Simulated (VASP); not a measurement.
# CdTe, self-consistent run: which settings are enough?

CdTe, P1 (no. 1), 2 atoms in the cell. PBE; PAW potentials Te, Cd (PBE set). VASP 6.6.1. The atoms are moved at random off their ideal places.

Wanted: energy within 1 meV/atom; forces within 0.005 eV/Å; pressure within 0.1 GPa.

POSCAR:
```
CdTe
1.0
    0.0000000000      3.2050000000      3.2050000000
    3.2050000000      0.0000000000      3.2050000000
    3.2050000000      3.2050000000      0.0000000000
Te Cd
1 1
Direct
    0.7529420000      0.7511910000      0.7483340000
   -0.0026720000     -0.0025400000     -0.0028320000
```

## One numerical tag moved

| One numerical tag moved | Energy less reference (meV/atom) | Forces, largest deviation (eV/Å) | Pressure (GPa) | SCF iterations | Time (s) |
|---|---|---|---|---|---|
| default | 0.0 | 0.0000 | 4.44 | 15 | 90 |
| NDAV = 2 | 0.0 | 0.0000 | 4.44 | 15 | 85 |
| WEIMIN = 0.0 | 0.0 | 0.0000 | 4.44 | 15 | 80 |
| LDIAG = F | 0.0 | 0.0000 | 4.44 | 14 | 89 |
| EBREAK = 1e-10 | 0.0 | 0.0000 | 4.44 | 15 | 76 |
| EBREAK = 0.0001 | 0.0 | 0.0000 | 4.44 | 19 | 72 |
| LCORR = F | 0.0 | 0.0000 | 4.44 | 15 | 71 |
| LASYNC = T | 0.0 | 0.0000 | 4.44 | 15 | 84 |
| NDAV = 8 | 0.0 | 0.0000 | 4.44 | 15 | 103 |

Chosen: default; no other choice that stays within half of the tolerance saves 30 % of the time.

## The input

INCAR:
```
SYSTEM = CdTe
PREC = Accurate
ENCUT = 520
EDIFF = 1E-7
ISMEAR = 0
SIGMA = 0.02
LREAL = .False.
LASPH = .True.
ALGO = Normal
NELM = 100
ISIF = 2
LWAVE = .False.
LCHARG = .False.
```

KPOINTS:
```
k-points
0
Gamma
  6 6 6
```

Commands:
```
cat potpaw_PBE.64/Te/POTCAR potpaw_PBE.64/Cd/POTCAR > POTCAR
mpirun -np 1 vasp_std > vasp.out
```

The chosen input took VASP 6.6.1 90 s on 1 core (AMD EPYC 9R45 (Zen 5)), a shared host.
